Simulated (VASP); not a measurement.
# Dielectric function of SrO, part 2 of 3

Wanted: where SrO absorbs light, and how strongly it screens. The cell is of the rock-salt type, one of the forms listed for this formula. The start is a cell from a database of measured crystal structures.

VASP 6.6.1, plane waves and PAW; the level of theory is named at each step.

So far. Step 2 (Ground state): The cell has a gap of 3.26 eV on this mesh and a pressure of +3.9 GPa, which holds the misfit of the given cell and coordinates with this functional, and any error of cutoff, mesh and data sets. Spin-orbit coupling is left out, which can shift or reorder these edges.

The database entry behind the starting cell differs from later determinations by our own check (about 0.5 % short), so it need not match the best structure at ambient conditions.

## Step 4: Static response with local fields

Level of this step: PBE; plane waves and PAW (Sr_sv, O) (VASP).

Perturbation theory (LEPSILON) gives the dielectric tensor with local fields, and the Born charges.

File INCAR:

```
SYSTEM = SrO
PREC = Accurate
ENCUT = 520
EDIFF = 1E-08
NELM = 100
ISMEAR = 0
SIGMA = 0.01
LREAL = .FALSE.
ALGO = Normal
GGA = PE
NBANDS = 14
LWAVE = .FALSE.
LCHARG = .FALSE.
KPAR = 4
LEPSILON = .TRUE.
```

File POSCAR:

```
SrO
1.0
    0.0000000000      2.5663000000      2.5663000000
    2.5663000000      0.0000000000      2.5663000000
    2.5663000000      2.5663000000      0.0000000000
Sr O
1 1
Direct
    0.5000000000      0.5000000000      0.5000000000
    0.0000000000      0.0000000000      0.0000000000
```

File KPOINTS:

```
Automatic mesh
0
Gamma
12 12 12
0 0 0
```

The projector-augmented-wave data sets are Sr_sv and O (PBE family, release 64).

Launch:

```sh
$ mpirun -np 4 vasp_std
```

What it wrote:

```text
[... set-up lines as in an earlier step ...]
 entering main loop
       N       E                     dE             d eps       ncg     rms          rms(c)
DAV:   1     0.610429202415E+02    0.61043E+02   -0.79447E+03  2024   0.108E+03
DAV:   2    -0.108693570587E+02   -0.71912E+02   -0.65459E+02  2904   0.222E+02
DAV:   3    -0.141790866744E+02   -0.33097E+01   -0.32937E+01  2848   0.411E+01
DAV:   4    -0.142406568202E+02   -0.61570E-01   -0.61558E-01  2522   0.409E+00
DAV:   5    -0.142412567853E+02   -0.59997E-03   -0.59995E-03  2654   0.333E-01    0.166E+01
DAV:   6    -0.121731483114E+02    0.20681E+01   -0.72017E+00  2082   0.209E+01    0.198E+01
DAV:   7    -0.120452761992E+02    0.12787E+00   -0.36260E-01  2360   0.525E+00    0.114E+01
DAV:   8    -0.120345736429E+02    0.10703E-01   -0.12153E-01  2396   0.360E+00    0.642E-01
DAV:   9    -0.120363697522E+02   -0.17961E-02   -0.62204E-03  2940   0.537E-01    0.237E-01
DAV:  10    -0.120368340598E+02   -0.46431E-03   -0.48005E-04  2174   0.220E-01    0.112E-01
DAV:  11    -0.120369773369E+02   -0.14328E-03   -0.15071E-04  2214   0.960E-02    0.363E-02
DAV:  12    -0.120369934863E+02   -0.16149E-04   -0.30991E-05  2148   0.434E-02    0.359E-02
DAV:  13    -0.120369941373E+02   -0.65091E-06   -0.25314E-06  2262   0.141E-02    0.272E-03
DAV:  14    -0.120369939472E+02    0.19002E-06   -0.15737E-07  2640   0.305E-03    0.194E-03
DAV:  15    -0.120369939214E+02    0.25811E-07   -0.18673E-08  2246   0.102E-03    0.279E-04
DAV:  16    -0.120369939124E+02    0.89917E-08   -0.98755E-10  1236   0.389E-04
   1 F= -.12036994E+02 E0= -.12036994E+02  d E =-.123363E-71
 Linear response reoptimize wavefunctions to high precision
DAV:   1    -0.120369939239E+02   -0.11516E-07   -0.29356E-10  1512   0.205E-04
DAV:   2    -0.120369939240E+02   -0.17508E-10   -0.84026E-11  1098   0.776E-05
 Linear response G [H, r] |phi>, progress :
  Direction:   1
       N       E                     dE             d eps       ncg     rms
RMM:   1    -0.567199118261E+02   -0.56720E+02    0.45348E+02  3740   0.106E+02
RMM:   2    -0.590422141382E+02   -0.23223E+01   -0.82165E+00  3504   0.177E+01
RMM:   3    -0.596126261552E+02   -0.57041E+00   -0.29748E+00  4457   0.599E+00
RMM:   4    -0.596987347584E+02   -0.86109E-01   -0.53072E-01  4697   0.236E+00
RMM:   5    -0.597200089754E+02   -0.21274E-01   -0.11230E-01  4764   0.931E-01
RMM:   6    -0.597232683104E+02   -0.32593E-02   -0.26172E-02  4699   0.421E-01
RMM:   7    -0.597241837251E+02   -0.91541E-03   -0.91327E-03  4648   0.192E-01
RMM:   8    -0.597243404098E+02   -0.15668E-03    0.28730E-03  4688   0.921E-02
RMM:   9    -0.597243874720E+02   -0.47062E-04    0.15181E-04  4763   0.453E-02
RMM:  10    -0.597243984428E+02   -0.10971E-04    0.29168E-03  4674   0.232E-02
RMM:  11    -0.597244021039E+02   -0.36611E-05    0.71534E-04  4580   0.120E-02
RMM:  12    -0.597244030392E+02   -0.93530E-06    0.37505E-04  4348   0.638E-03
RMM:  13    -0.597244036480E+02   -0.60884E-06    0.11119E-03  4016   0.346E-03
RMM:  14    -0.597244043571E+02   -0.70907E-06    0.45420E-04  3643   0.196E-03
RMM:  15    -0.597244042292E+02    0.12787E-06    0.39197E-04  3215   0.114E-03
RMM:  16    -0.597244043197E+02   -0.90456E-07    0.18259E-04  2914   0.685E-04
RMM:  17    -0.597244042034E+02    0.11624E-06    0.12337E-04  2667   0.424E-04
RMM:  18    -0.597244044959E+02   -0.29243E-06    0.61410E-05  2432   0.275E-04
RMM:  19    -0.597244044900E+02    0.58535E-08    0.26810E-05  2258   0.189E-04
RMM:  20    -0.597244044867E+02    0.32924E-08    0.15641E-05  2110   0.138E-04
RMM:  21    -0.597244044888E+02   -0.21188E-08    0.78362E-06  1979   0.107E-04
RMM:  22    -0.597244044862E+02    0.25905E-08    0.33832E-06  1887   0.882E-05
RMM:  23    -0.597244044880E+02   -0.17607E-08   -0.31312E-07  1803   0.762E-05
RMM:  24    -0.597244044854E+02    0.26098E-08    0.41802E-06  1719   0.688E-05
RMM:  25    -0.597244044873E+02   -0.19563E-08    0.22734E-06  1629   0.640E-05
RMM:  26    -0.597244044858E+02    0.15537E-08    0.35024E-06  1545   0.611E-05
RMM:  27    -0.597244044867E+02   -0.94745E-09   -0.58379E-07  1480   0.596E-05
RMM:  28    -0.597244044858E+02    0.91713E-09    0.21264E-06  1419   0.589E-05
 Linear response G [H, r] |phi>, progress :
  Direction:   2
       N       E                     dE             d eps       ncg     rms
RMM:   1    -0.489258552954E+02   -0.48926E+02    0.51954E+02  3702   0.109E+02
RMM:   2    -0.520402889871E+02   -0.31144E+01   -0.66880E+00  3531   0.176E+01
RMM:   3    -0.523527623939E+02   -0.31247E+00   -0.18363E+00  4444   0.565E+00
RMM:   4    -0.524189171007E+02   -0.66155E-01   -0.34005E-01  4693   0.207E+00
RMM:   5    -0.524318126639E+02   -0.12896E-01   -0.61266E-02  4767   0.775E-01
RMM:   6    -0.524339005249E+02   -0.20879E-02   -0.12101E-02  4739   0.333E-01
RMM:   7    -0.524343667627E+02   -0.46624E-03   -0.30226E-03  4676   0.144E-01
RMM:   8    -0.524344552799E+02   -0.88517E-04    0.18953E-03  4717   0.664E-02
RMM:   9    -0.524344798183E+02   -0.24538E-04    0.16465E-03  4799   0.313E-02
RMM:  10    -0.524344857671E+02   -0.59488E-05    0.10649E-03  4657   0.143E-02
RMM:  11    -0.524344871995E+02   -0.14324E-05    0.18473E-05  4576   0.725E-03
RMM:  12    -0.524344880666E+02   -0.86714E-06    0.18382E-04  4334   0.368E-03
RMM:  13    -0.524344880276E+02    0.39029E-07   -0.67387E-05  3957   0.188E-03
RMM:  14    -0.524344888675E+02   -0.83989E-06   -0.14854E-04  3478   0.101E-03
RMM:  15    -0.524344882936E+02    0.57389E-06   -0.53671E-05  3114   0.552E-04
RMM:  16    -0.524344884851E+02   -0.19156E-06   -0.10289E-05  2788   0.326E-04
RMM:  17    -0.524344884058E+02    0.79379E-07   -0.25150E-05  2541   0.205E-04
RMM:  18    -0.524344883267E+02    0.79087E-07   -0.29126E-06  2333   0.139E-04
RMM:  19    -0.524344883255E+02    0.11449E-08   -0.44888E-06  2133   0.102E-04
RMM:  20    -0.524344883247E+02    0.80217E-09   -0.40032E-07  1979   0.813E-05
RMM:  21    -0.524344883268E+02   -0.21003E-08    0.34072E-07  1865   0.696E-05
RMM:  22    -0.524344883269E+02   -0.18609E-10   -0.39764E-07  1792   0.631E-05
RMM:  23    -0.524344883283E+02   -0.14293E-08   -0.18146E-06  1710   0.592E-05
RMM:  24    -0.524344883284E+02   -0.15179E-09   -0.15198E-08  1632   0.572E-05
 Linear response G [H, r] |phi>, progress :
  Direction:   3
       N       E                     dE             d eps       ncg     rms
RMM:   1    -0.530976080894E+02   -0.53098E+02    0.48796E+02  3731   0.103E+02
RMM:   2    -0.548559171008E+02   -0.17583E+01   -0.90757E+00  3533   0.175E+01
RMM:   3    -0.554527170062E+02   -0.59680E+00   -0.29770E+00  4298   0.568E+00
[...]
RMM:   6    -0.355664379059E+00   -0.55717E-05   -0.97245E-06  4594   0.109E-02
RMM:   7    -0.355664964072E+00   -0.58501E-06   -0.35677E-06  4515   0.433E-03
RMM:   8    -0.355665076923E+00   -0.11285E-06    0.85050E-07  4606   0.170E-03
RMM:   9    -0.355665091807E+00   -0.14884E-07   -0.91057E-08  4457   0.666E-04
RMM:  10    -0.355665094604E+00   -0.27975E-08    0.13656E-07  4285   0.284E-04
RMM:  11    -0.355665094518E+00    0.86023E-10    0.14873E-07  3705   0.119E-04
RMM:  12    -0.355665093852E+00    0.66670E-09    0.11046E-08  3005   0.636E-05
 change of polarisation eV/A/(eV/A) component  1 :     0.711     0.070     0.029
 dielectric tensor                  component  1 :     4.808     0.377     0.154
 Linear response to external field (no local field effect), progress :
  Direction:   2
       N       E                     dE             d eps       ncg     rms          rms(c)
RMM:   1    -0.229310491411E+00   -0.22931E+00   -0.81556E-01  4618   0.260E+00
RMM:   2    -0.243884846238E+00   -0.14574E-01   -0.37912E-02  4106   0.663E-01
RMM:   3    -0.245862302824E+00   -0.19775E-02   -0.50013E-03  4561   0.228E-01
RMM:   4    -0.246156652331E+00   -0.29435E-03   -0.46802E-04  4836   0.722E-02
RMM:   5    -0.246178068667E+00   -0.21416E-04   -0.52534E-05  4714   0.254E-02
RMM:   6    -0.246181163027E+00   -0.30944E-05   -0.60841E-06  4679   0.890E-03
RMM:   7    -0.246181493028E+00   -0.33000E-06   -0.70714E-06  4598   0.352E-03
RMM:   8    -0.246181551937E+00   -0.58909E-07   -0.33886E-06  4692   0.144E-03
RMM:   9    -0.246181561267E+00   -0.93304E-08   -0.16023E-06  4531   0.564E-04
RMM:  10    -0.246181562858E+00   -0.15914E-08   -0.23414E-07  4285   0.237E-04
RMM:  11    -0.246181562341E+00    0.51723E-09   -0.29541E-07  3761   0.106E-04
RMM:  12    -0.246181562099E+00    0.24258E-09   -0.21907E-08  2937   0.565E-05
 change of polarisation eV/A/(eV/A) component  2 :     0.070     0.492    -0.032
 dielectric tensor                  component  2 :     0.377     3.636    -0.171
 Linear response to external field (no local field effect), progress :
  Direction:   3
       N       E                     dE             d eps       ncg     rms          rms(c)
RMM:   1    -0.212863725276E+00   -0.21286E+00   -0.58957E-01  4443   0.264E+00
RMM:   2    -0.226629735298E+00   -0.13766E-01   -0.36974E-02  3981   0.643E-01
RMM:   3    -0.228690396173E+00   -0.20607E-02   -0.48841E-03  4277   0.209E-01
RMM:   4    -0.228958454836E+00   -0.26806E-03   -0.48480E-04  4468   0.679E-02
RMM:   5    -0.228981123744E+00   -0.22669E-04   -0.57739E-05  4236   0.246E-02
RMM:   6    -0.228984482911E+00   -0.33592E-05   -0.72308E-06  4116   0.868E-03
RMM:   7    -0.228984837970E+00   -0.35506E-06    0.12099E-05  4048   0.348E-03
RMM:   8    -0.228984911687E+00   -0.73718E-07    0.21610E-06  4020   0.139E-03
RMM:   9    -0.228984921372E+00   -0.96849E-08    0.16540E-07  3941   0.578E-04
RMM:  10    -0.228984923329E+00   -0.19572E-08    0.16947E-07  3606   0.229E-04
RMM:  11    -0.228984923712E+00   -0.38262E-09    0.54068E-08  3159   0.106E-04
 change of polarisation eV/A/(eV/A) component  3 :     0.029    -0.032     0.458
 dielectric tensor                  component  3 :     0.154    -0.171     3.452
 Linear response to external field, progress :
  Direction:   1
       N       E                     dE             d eps       ncg     rms          rms(c)
RMM:   1    -0.256409116573E+00   -0.25641E+00   -0.87662E-01 10169   0.274E+00
RMM:   2    -0.274133199170E+00   -0.17724E-01   -0.44727E-02  9064   0.696E-01    0.857E-01
RMM:   3    -0.268351249467E+00    0.57819E-02   -0.11764E-02  8039   0.793E-01    0.514E-01
RMM:   4    -0.280801686457E+00   -0.12450E-01   -0.83491E-03  8338   0.730E-01    0.206E-01
RMM:   5    -0.288407257448E+00   -0.76056E-02   -0.15544E-03  9353   0.249E-01    0.312E-02
RMM:   6    -0.289229642739E+00   -0.82239E-03   -0.37821E-04 10416   0.863E-02    0.229E-02
RMM:   7    -0.289948094756E+00   -0.71845E-03   -0.42464E-05 10137   0.349E-02    0.657E-03
RMM:   8    -0.289933931201E+00    0.14164E-04   -0.10911E-05 10674   0.130E-02    0.219E-03
RMM:   9    -0.289952396499E+00   -0.18465E-04   -0.26061E-06 10813   0.511E-03    0.140E-03
RMM:  10    -0.289969483774E+00   -0.17087E-04    0.88864E-07 10925   0.232E-03    0.556E-04
RMM:  11    -0.289973245632E+00   -0.37619E-05   -0.35509E-07 10820   0.945E-04    0.224E-04
RMM:  12    -0.289973385769E+00   -0.14014E-06   -0.67299E-08 10726   0.429E-04    0.578E-05
RMM:  13    -0.289973659223E+00   -0.27345E-06   -0.16079E-07  9294   0.179E-04    0.431E-05
RMM:  14    -0.289973491052E+00    0.16817E-06   -0.55169E-09  7518   0.884E-05    0.106E-05
RMM:  15    -0.289973423336E+00    0.67716E-07    0.27241E-10  5606   0.547E-05    0.564E-06
 change of polarisation eV/A/(eV/A) component  1 :     0.526     0.040     0.018
 dielectric tensor                  component  1 :     3.817     0.212     0.095
 Linear response to external field, progress :
  Direction:   2
       N       E                     dE             d eps       ncg     rms          rms(c)
RMM:   1    -0.256470848189E+00   -0.25647E+00   -0.87724E-01 10198   0.274E+00
RMM:   2    -0.274141823175E+00   -0.17671E-01   -0.44855E-02  9092   0.699E-01    0.857E-01
RMM:   3    -0.268349953705E+00    0.57919E-02   -0.11771E-02  8060   0.793E-01    0.514E-01
RMM:   4    -0.280795911837E+00   -0.12446E-01   -0.83316E-03  8353   0.730E-01    0.206E-01
RMM:   5    -0.288405362051E+00   -0.76095E-02   -0.15616E-03  9393   0.250E-01    0.313E-02
RMM:   6    -0.289227015725E+00   -0.82165E-03   -0.38036E-04 10459   0.867E-02    0.230E-02
RMM:   7    -0.289934960353E+00   -0.70794E-03   -0.41056E-05 10211   0.348E-02    0.709E-03
RMM:   8    -0.289942542637E+00   -0.75823E-05   -0.17613E-05 10730   0.131E-02    0.245E-03
RMM:   9    -0.289950608767E+00   -0.80661E-05   -0.17036E-06 10842   0.528E-03    0.144E-03
RMM:  10    -0.289969411902E+00   -0.18803E-04   -0.17331E-06 10969   0.247E-03    0.534E-04
RMM:  11    -0.289972905743E+00   -0.34938E-05   -0.87628E-07 10889   0.992E-04    0.284E-04
RMM:  12    -0.289973513119E+00   -0.60738E-06   -0.27311E-07 10644   0.467E-04    0.359E-05
RMM:  13    -0.289973550330E+00   -0.37210E-07   -0.23538E-07  9465   0.194E-04    0.458E-05
RMM:  14    -0.289973536006E+00    0.14324E-07   -0.81480E-08  7854   0.956E-05    0.595E-06
 change of polarisation eV/A/(eV/A) component  2 :     0.031     0.526     0.004
 dielectric tensor                  component  2 :     0.168     3.817     0.021
 Linear response to external field, progress :
  Direction:   3
       N       E                     dE             d eps       ncg     rms          rms(c)
RMM:   1    -0.256470824504E+00   -0.25647E+00   -0.87723E-01 10195   0.274E+00
RMM:   2    -0.274141909097E+00   -0.17671E-01   -0.44856E-02  9094   0.699E-01    0.857E-01
RMM:   3    -0.268349834637E+00    0.57921E-02   -0.11771E-02  8059   0.793E-01    0.514E-01
RMM:   4    -0.280795902368E+00   -0.12446E-01   -0.83317E-03  8355   0.730E-01    0.206E-01
RMM:   5    -0.288405364472E+00   -0.76095E-02   -0.15617E-03  9393   0.250E-01    0.313E-02
RMM:   6    -0.289227032900E+00   -0.82167E-03   -0.38035E-04 10461   0.867E-02    0.230E-02
RMM:   7    -0.289934968877E+00   -0.70794E-03   -0.43884E-05 10206   0.348E-02    0.708E-03
RMM:   8    -0.289942518356E+00   -0.75495E-05   -0.14194E-05 10720   0.131E-02    0.245E-03
RMM:   9    -0.289950675426E+00   -0.81571E-05   -0.68939E-07 10844   0.529E-03    0.145E-03
RMM:  10    -0.289969536774E+00   -0.18861E-04    0.20691E-06 10955   0.246E-03    0.530E-04
RMM:  11    -0.289972896907E+00   -0.33601E-05   -0.99154E-08 10900   0.991E-04    0.285E-04
RMM:  12    -0.289973485650E+00   -0.58874E-06   -0.77431E-08 10644   0.468E-04    0.392E-05
RMM:  13    -0.289973560481E+00   -0.74830E-07   -0.97818E-08  9485   0.193E-04    0.452E-05
RMM:  14    -0.289973508590E+00    0.51890E-07    0.39008E-09  7855   0.942E-05    0.679E-06
 change of polarisation eV/A/(eV/A) component  3 :     0.007     0.026     0.526
 dielectric tensor                  component  3 :     0.040     0.140     3.817
 Born effective charges drift removed
```

It took 3 min on 4 MPI ranks of Intel Xeon Platinum 8488C (Sapphire Rapids), shared host; peak memory 1.4 GiB.

From OUTCAR (step 4):

```text
The static configuration has the point symmetry O_h .

 Found     72 irreducible k-points:

   k-points           NKPTS =     72   k-points in BZ     NKDIM =     72   number of bands    NBANDS=     14

   NELECT =      16.0000    total number of electrons

  Total        0.8273124      0.8273124      0.8273124      0.0000000      0.0000000      0.0000000
  in kB       39.2127974     39.2127974     39.2127974      0.0000000      0.0000000      0.0000000
  external PRESSURE =      39.2127974 kB  Pullay stress =       0.0000000 kB

 MACROSCOPIC STATIC DIELECTRIC TENSOR (including local field effects in DFT)
 ------------------------------------------------------
           3.816506    -0.000000     0.000000
           0.000000     3.816506    -0.000000
          -0.000000    -0.000000     3.816506
 ------------------------------------------------------

 PIEZOELECTRIC TENSOR (including local field effects)  for field in x, y, z        (C/m^2)
          XX          YY          ZZ          XY          YZ          ZX
  --------------------------------------------------------------------------------
  x     0.00000     0.00000     0.00000     0.00000     0.00000     0.00000
  y     0.00000     0.00000     0.00000     0.00000     0.00000     0.00000
  z     0.00000     0.00000     0.00000     0.00000     0.00000     0.00000

 BORN EFFECTIVE CHARGES (including local field effects) (in |e|, cummulative output)
 ---------------------------------------------------------------------------------
 ion    1
    1     2.46027     0.00000     0.00000
    2     0.00000     2.46027    -0.00000
    3    -0.00000     0.00000     2.46027
 ion    2
    1    -2.46027    -0.00000    -0.00000
    2    -0.00000    -2.46027     0.00000
    3     0.00000    -0.00000    -2.46027

[... 9 parts as in an earlier step ...]
```

Energies printed during the response cycles are not total energies of the cell.

This step gave:

```
Fermi energy : 1.814 eV
```

Electronic dielectric tensor with local fields:

```
3.82 0.00 0.00
0.00 3.82 0.00
0.00 0.00 3.82
```

Born effective charge (e), principal values of the symmetric part by kind of site:

```tsv
atom	atoms with these values	low	middle	high	mean
Sr1	1	2.46	2.46	2.46	2.46
O2	1	-2.46	-2.46	-2.46	-2.46
```

In full for Sr1:

```
2.46 0.00 0.00
0.00 2.46 0.00
0.00 0.00 2.46
```

The mean electronic (clamped-ion) dielectric constant is 3.82.

(Continued in part 3 of 3.)

[Lines on the potential files, build, host, timing and source positions are cut from VASP's logs without a mark.]

[Logs are printed without paths, hosts, clocks, repeated set-up lines and the standing remarks that a program may print on its own settings, such as how far it seeks lower states.]

[Hosts, paths, dates, database ids (printed as entryN), source tags and the programs' standing remarks are cut or masked in the printed files.]
